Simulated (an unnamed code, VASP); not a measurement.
# Cross-check of HfO2 between VASP and the unnamed code

One calculation is typed for both programs; each brings its own data sets. How far apart do they land? The cell is taken from a series of runs on this material, whose earlier steps may have relaxed, scaled, displaced or heated it; both programs get it as it stands.

Main program and level: unnamed code; plane waves, with VASP 6.6.1 beside it; LDA.

## Step 1: Starting point

Symmetry: R-3m, No. 166, trigonal system. The conventional cell has a = 3.431 Å, b = 3.431 Å, c = 8.999 Å, α = 90.00°, β = 90.00°, γ = 120.00°. Nearest to O lie 4 Hf at 2.13 to 2.22 Å. Nearest to Hf lie 8 O at 2.13 to 2.22 Å. Farther neighbours and most contacts between anions are not listed.

As a file:

```
O Hf
1.0
     0.11460    2.54044    2.54044
     2.54044    0.11460    2.54044
     2.54044    2.54044    0.11460
O Hf
2 1
Direct
  0.24671 0.24671 0.24671
  0.75329 0.75329 0.75329
  0.00000 0.00000 0.00000
```

## Step 2: VASP: zone-centre phonons, LDA, pair 1

Second derivatives magnify differences that forces hide, and they need a tight electronic threshold.

Lines of VASP's logs that name or quote its potential files are left out.

Contents of INCAR:

```
SYSTEM = HfO2
PREC = Accurate
ENCUT = 600
EDIFF = 1E-08
NELM = 120
ISMEAR = 0
SIGMA = 0.01
LREAL = .FALSE.
ALGO = Normal
GGA = PW92
NBANDS = 17
LASPH = .TRUE.
LORBIT = 11
LWAVE = .FALSE.
LCHARG = .FALSE.
ISIF = 2
IBRION = 8
LEPSILON = .TRUE.
GGA_COMPAT = .FALSE.
EFERMI = MIDGAP
KPAR = 2
```

Contents of POSCAR:

```
HfO2
1.0
    0.1146021010      2.5404423633      2.5404423633
    2.5404423633      0.1146021010      2.5404423633
    2.5404423633      2.5404423633      0.1146021010
O Hf
2 1
Direct
    0.2467054625      0.2467054625      0.2467054625
    0.7532945375      0.7532945375      0.7532945375
    0.0000000000      0.0000000000      0.0000000000
```

Contents of KPOINTS:

```
Automatic mesh
0
Gamma
8 8 8
0 0 0
```

The projector-augmented-wave data sets are O and Hf_pv (LDA family, release 64).

Command:

```sh
mpirun -np 2 vasp_std
```

Numbers of over 12 decimals in the logs are rounded to 6 here.

Log:

```text
[banner, memory and clock lines left out]
running    2 mpi-ranks, on    1 nodes
 distrk:  each k-point on    1 cores,    2 groups
 distr:  one band on    1 cores,    1 groups

 POSCAR found type information on POSCAR O Hf
 POSCAR found :  2 types and       3 ions
|                                                                             |
|               ----> ADVICE to this user running VASP <----                  |
|                                                                             |
|     You enforced a specific xc type in the INCAR file but a different       |
|     [... a line on the potential file left out ...]
|     I HOPE YOU KNOW WHAT YOU ARE DOING!                                     |
|                                                                             |

 LDA part: xc-table for (Slater(with rela. corr.)+PW92), standard interpolation
 POSCAR, INCAR and KPOINTS ok, starting setup
 FFT: planning ... GRIDC
 FFT: planning ... GRID_SOFT
 FFT: planning ... GRID
 WAVECAR not read
 entering main loop
       N       E                     dE             d eps       ncg     rms          rms(c)
DAV:   1     0.969323113774E+02    0.96932E+02   -0.14076E+04  2226   0.145E+03
DAV:   2    -0.348995713826E+02   -0.13183E+03   -0.12845E+03  2918   0.313E+02
DAV:   3    -0.385860756143E+02   -0.36865E+01   -0.36783E+01  2522   0.477E+01
DAV:   4    -0.386052669805E+02   -0.19191E-01   -0.19188E-01  2899   0.380E+00
DAV:   5    -0.386053779989E+02   -0.11102E-03   -0.11102E-03  2578   0.271E-01    0.571E+01
DAV:   6    -0.332383487930E+02    0.53670E+01   -0.21869E+01  2252   0.343E+01    0.477E+01
DAV:   7    -0.330975988451E+02    0.14075E+00   -0.71728E-01  2543   0.722E+00    0.307E+01
DAV:   8    -0.330535123355E+02    0.44087E-01   -0.18314E-01  2288   0.407E+00    0.772E+00
DAV:   9    -0.330404593403E+02    0.13053E-01   -0.38378E-02  2347   0.170E+00    0.248E+00
DAV:  10    -0.330401066869E+02    0.35265E-03   -0.22143E-03  2894   0.369E-01    0.861E-02
DAV:  11    -0.330401026899E+02    0.39969E-05   -0.11911E-04  2544   0.911E-02    0.417E-02
DAV:  12    -0.330401034259E+02   -0.73592E-06   -0.50151E-06  2942   0.180E-02    0.212E-02
DAV:  13    -0.330401034771E+02   -0.51246E-07   -0.12205E-07  2732   0.310E-03    0.182E-03
DAV:  14    -0.330401034801E+02   -0.29661E-08   -0.29659E-09  1785   0.500E-04
   1 F= -.33040103E+02 E0= -.33040103E+02  d E =0.000000E+00
 Linear response reoptimize wavefunctions to high precision
DAV:   1    -0.330401034806E+02   -0.49181E-09   -0.47656E-10  1899   0.202E-04
DAV:   2    -0.330401034806E+02    0.45475E-12   -0.39419E-11  1276   0.518E-05
 Linear response G [H, r] |phi>, progress :
  Direction:   1
       N       E                     dE             d eps       ncg     rms
RMM:   1    -0.919111042836E+02   -0.91911E+02    0.69952E+02  3284   0.186E+02
RMM:   2    -0.902556042633E+02    0.16555E+01   -0.18808E+01  3566   0.295E+01
RMM:   3    -0.902959567273E+02   -0.40352E-01   -0.87241E-01  4411   0.393E+00
RMM:   4    -0.903026563624E+02   -0.66996E-02   -0.55894E-02  4549   0.831E-01
RMM:   5    -0.903034309268E+02   -0.77456E-03   -0.61057E-03  4631   0.206E-01
RMM:   6    -0.903034668906E+02   -0.35964E-04   -0.82476E-04  4594   0.536E-02
RMM:   7    -0.903034671840E+02   -0.29345E-06   -0.50532E-04  4584   0.193E-02
RMM:   8    -0.903034684454E+02   -0.12613E-05    0.16322E-04  4196   0.102E-02
RMM:   9    -0.903034695880E+02   -0.11427E-05   -0.72902E-05  4028   0.788E-03
RMM:  10    -0.903034702110E+02   -0.62297E-06    0.34776E-05  3836   0.716E-03
RMM:  11    -0.903034691648E+02    0.10462E-05    0.12681E-04  3479   0.698E-03
RMM:  12    -0.903034684762E+02    0.68858E-06   -0.73731E-05  3154   0.690E-03
RMM:  13    -0.903034687543E+02   -0.27805E-06   -0.15204E-04  3018   0.690E-03
 Linear response G [H, r] |phi>, progress :
  Direction:   2
       N       E                     dE             d eps       ncg     rms
RMM:   1    -0.898409405152E+02   -0.89841E+02    0.80779E+02  3202   0.190E+02
RMM:   2    -0.862125470324E+02    0.36284E+01   -0.20827E+01  3577   0.312E+01
RMM:   3    -0.862350456056E+02   -0.22499E-01   -0.78417E-01  4477   0.396E+00
RMM:   4    -0.862408392061E+02   -0.57936E-02   -0.49083E-02  4658   0.850E-01
RMM:   5    -0.862414377016E+02   -0.59850E-03   -0.56174E-03  4653   0.214E-01
RMM:   6    -0.862414819354E+02   -0.44234E-04   -0.98434E-04  4652   0.592E-02
RMM:   7    -0.862414796925E+02    0.22429E-05   -0.52002E-04  4624   0.193E-02
RMM:   8    -0.862414820691E+02   -0.23766E-05    0.42269E-04  4302   0.972E-03
RMM:   9    -0.862414813020E+02    0.76717E-06    0.55785E-04  4073   0.714E-03
RMM:  10    -0.862414750251E+02    0.62769E-05    0.87797E-04  3980   0.643E-03
RMM:  11    -0.862414727958E+02    0.22293E-05   -0.36888E-03  3572   0.627E-03
[...]
RMM:  11    -0.351422628212E+00    0.57017E-09   -0.13610E-06  2329   0.291E-04
RMM:  12    -0.351422628460E+00   -0.24782E-09   -0.13674E-06  2054   0.290E-04
 change of polarisation eV/A/(eV/A) component  2 :    -0.024     0.703    -0.004
 dielectric tensor                  component  2 :    -0.139     5.160    -0.025
 Linear response to external field (no local field effect), progress :
  Direction:   3
       N       E                     dE             d eps       ncg     rms          rms(c)
[...]
RMM:   6    -0.382761863192E+00   -0.13582E-02   -0.63222E-05  8552   0.590E-02    0.364E-02
RMM:   7    -0.383053942979E+00   -0.29208E-03   -0.38022E-06  8959   0.130E-02    0.178E-02
RMM:   8    -0.383076752155E+00   -0.22809E-04   -0.13442E-06  9582   0.502E-03    0.301E-03
RMM:   9    -0.383080029235E+00   -0.32771E-05   -0.82754E-07  9693   0.936E-04    0.128E-03
RMM:  10    -0.383081729251E+00   -0.17000E-05   -0.79639E-07  9025   0.397E-04    0.352E-04
RMM:  11    -0.383082532129E+00   -0.80288E-06   -0.79343E-07  7345   0.256E-04    0.227E-05
RMM:  12    -0.383082398420E+00    0.13371E-06   -0.66284E-07  5241   0.224E-04    0.854E-06
 change of polarisation eV/A/(eV/A) component  2 :    -0.009     0.734    -0.007
 dielectric tensor                  component  2 :    -0.052     5.346    -0.042
 Linear response to external field, progress :
  Direction:   3
       N       E                     dE             d eps       ncg     rms          rms(c)
RMM:   1    -0.376763309665E+00   -0.37676E+00   -0.15391E+00 10748   0.381E+00
RMM:   2    -0.384565169946E+00   -0.78019E-02   -0.10928E-02  8258   0.649E-01    0.165E+00
RMM:   3    -0.374477634659E+00    0.10088E-01   -0.82846E-03  7949   0.659E-01    0.853E-01
RMM:   4    -0.379246746221E+00   -0.47691E-02   -0.69861E-03  8516   0.609E-01    0.186E-01
RMM:   5    -0.381404188927E+00   -0.21574E-02   -0.44350E-04  9088   0.137E-01    0.127E-01
RMM:   6    -0.382761345684E+00   -0.13572E-02   -0.63152E-05  8545   0.590E-02    0.364E-02
RMM:   7    -0.383053969707E+00   -0.29262E-03   -0.37968E-06  8955   0.130E-02    0.177E-02
RMM:   8    -0.383076760780E+00   -0.22791E-04   -0.13405E-06  9590   0.503E-03    0.300E-03
RMM:   9    -0.383080021530E+00   -0.32608E-05   -0.80557E-07  9692   0.935E-04    0.128E-03
RMM:  10    -0.383081730510E+00   -0.17090E-05   -0.66367E-07  9053   0.397E-04    0.352E-04
RMM:  11    -0.383082529906E+00   -0.79940E-06   -0.82491E-07  7320   0.256E-04    0.226E-05
RMM:  12    -0.383082400530E+00    0.12938E-06   -0.69224E-07  5228   0.223E-04    0.795E-06
 change of polarisation eV/A/(eV/A) component  3 :    -0.013    -0.003     0.734
 dielectric tensor                  component  3 :    -0.076    -0.018     5.346
 Linear response DOF=           2
 Linear response progress:
  Degree of freedom:   1/  2
       N       E                     dE             d eps       ncg     rms          rms(c)
RMM:   1    -0.369825760252E+00   -0.36983E+00    0.22967E-01 11195   0.382E+00
RMM:   2    -0.358388528027E+00    0.11437E-01   -0.10310E-02  7911   0.687E-01    0.807E-01
RMM:   3    -0.359662256811E+00   -0.12737E-02   -0.92654E-04  7461   0.192E-01    0.480E-01
RMM:   4    -0.361882673673E+00   -0.22204E-02   -0.83140E-04  7590   0.188E-01    0.494E-02
RMM:   5    -0.361624455105E+00    0.25822E-03   -0.40855E-05  8812   0.378E-02    0.281E-02
RMM:   6    -0.361571446594E+00    0.53009E-04   -0.23540E-06  9191   0.734E-03    0.247E-02
RMM:   7    -0.361570354162E+00    0.10924E-05   -0.59973E-07  9433   0.147E-03    0.252E-02
RMM:   8    -0.361567020153E+00    0.33340E-05   -0.50797E-07  9189   0.919E-04    0.154E-02
RMM:   9    -0.361567098102E+00   -0.77949E-07   -0.53017E-07  8710   0.194E-03    0.173E-02
RMM:  10    -0.361568249292E+00   -0.11512E-05   -0.49942E-07  9881   0.566E-04    0.861E-03
RMM:  11    -0.361568462064E+00   -0.21277E-06   -0.44534E-07 10098   0.323E-04    0.606E-03
RMM:  12    -0.361568934410E+00   -0.47235E-06   -0.49102E-07  9551   0.373E-04    0.168E-03
RMM:  13    -0.361569138472E+00   -0.20406E-06   -0.40582E-07  9828   0.290E-04    0.867E-05
RMM:  14    -0.361569154274E+00   -0.15802E-07   -0.41149E-07  9961   0.249E-04    0.738E-05
RMM:  15    -0.361569155877E+00   -0.16032E-08   -0.44368E-07  9730   0.246E-04    0.540E-05
RMM:  16    -0.361569154314E+00    0.15635E-08   -0.45491E-07  8968   0.244E-04    0.424E-06
RMM:  17    -0.361569154231E+00    0.82485E-10   -0.45293E-07  7420   0.243E-04    0.604E-07
RMM:  18    -0.361569154341E+00   -0.10927E-09   -0.45192E-07  6906   0.243E-04    0.726E-07
RMM:  19    -0.361569153519E+00    0.82196E-09   -0.45367E-07  6886   0.243E-04    0.119E-06
RMM:  20    -0.361569153453E+00    0.65420E-10   -0.45472E-07  6857   0.243E-04    0.172E-06
RMM:  21    -0.361569153139E+00    0.31421E-09   -0.45528E-07  6769   0.243E-04    0.330E-07
RMM:  22    -0.361569153255E+00   -0.11581E-09   -0.45731E-07  6706   0.243E-04    0.355E-07
RMM:  23    -0.361569153380E+00   -0.12526E-09   -0.45690E-07  6753   0.243E-04    0.360E-07
RMM:  24    -0.361569153076E+00    0.30421E-09   -0.45813E-07  6756   0.243E-04    0.376E-07
 first order change of Fermi-energy  -0.31154E-01
 force on displaced ion       1 direction 1 : -12.999   0.477   0.477
 Born effective charge ion    1 direction 1 :  -2.778   0.046   0.046
 Linear response progress:
  Degree of freedom:   2/  2
       N       E                     dE             d eps       ncg     rms          rms(c)
RMM:   1    -0.229997517386E+00   -0.23000E+00    0.22690E+00  6146   0.962E+00
RMM:   2    -0.221784887102E+00    0.82126E-02   -0.27961E-02  7686   0.115E+00    0.920E-01
RMM:   3    -0.221011349008E+00    0.77354E-03   -0.10257E-03  9525   0.153E-01    0.482E-01
RMM:   4    -0.220408198431E+00    0.60315E-03   -0.11254E-04 10364   0.596E-02    0.215E-01
RMM:   5    -0.220082130859E+00    0.32607E-03   -0.21359E-05 10468   0.290E-02    0.229E-02
RMM:   6    -0.220092407756E+00   -0.10277E-04   -0.29702E-06 10133   0.101E-02    0.206E-02
RMM:   7    -0.220100684781E+00   -0.82770E-05   -0.52045E-07 10858   0.392E-03    0.151E-02
RMM:   8    -0.220101702979E+00   -0.10182E-05   -0.19749E-06 11116   0.105E-03    0.700E-03
RMM:   9    -0.220100299321E+00    0.14037E-05   -0.27185E-06 11172   0.555E-04    0.592E-05
RMM:  10    -0.220100350049E+00   -0.50728E-07   -0.17177E-06 11841   0.263E-04    0.575E-05
RMM:  11    -0.220100465335E+00   -0.11529E-06   -0.10908E-06 11422   0.190E-04    0.142E-05
RMM:  12    -0.220100478624E+00   -0.13289E-07   -0.46403E-07 11426   0.161E-04    0.267E-05
RMM:  13    -0.220100489945E+00   -0.11321E-07   -0.14448E-07 10948   0.151E-04    0.322E-05
RMM:  14    -0.220100489529E+00    0.41622E-09   -0.32754E-08 10341   0.144E-04    0.340E-05
 first order change of Fermi-energy   0.17172E-04
 force on displaced ion       3 direction 1 :  -7.363   1.182   1.182
 Born effective charge ion    3 direction 1 :   5.556  -0.092  -0.092
 Born effective charges drift removed
 Linear response finished
```

(Continued in part 2 of 3.)

[Lines on the potential files, build, host, timing and source positions are cut from VASP's logs without a mark.]

[Logs are printed without paths, hosts, clocks, repeated set-up lines and the standing remarks that a program may print on its own settings, such as how far it seeks lower states.]

[Hosts, paths, dates, database ids (printed as entryN), source tags and the programs' standing remarks are cut or masked in the printed files.]

[VASP runs that did not converge can be left out without a line of their own.]
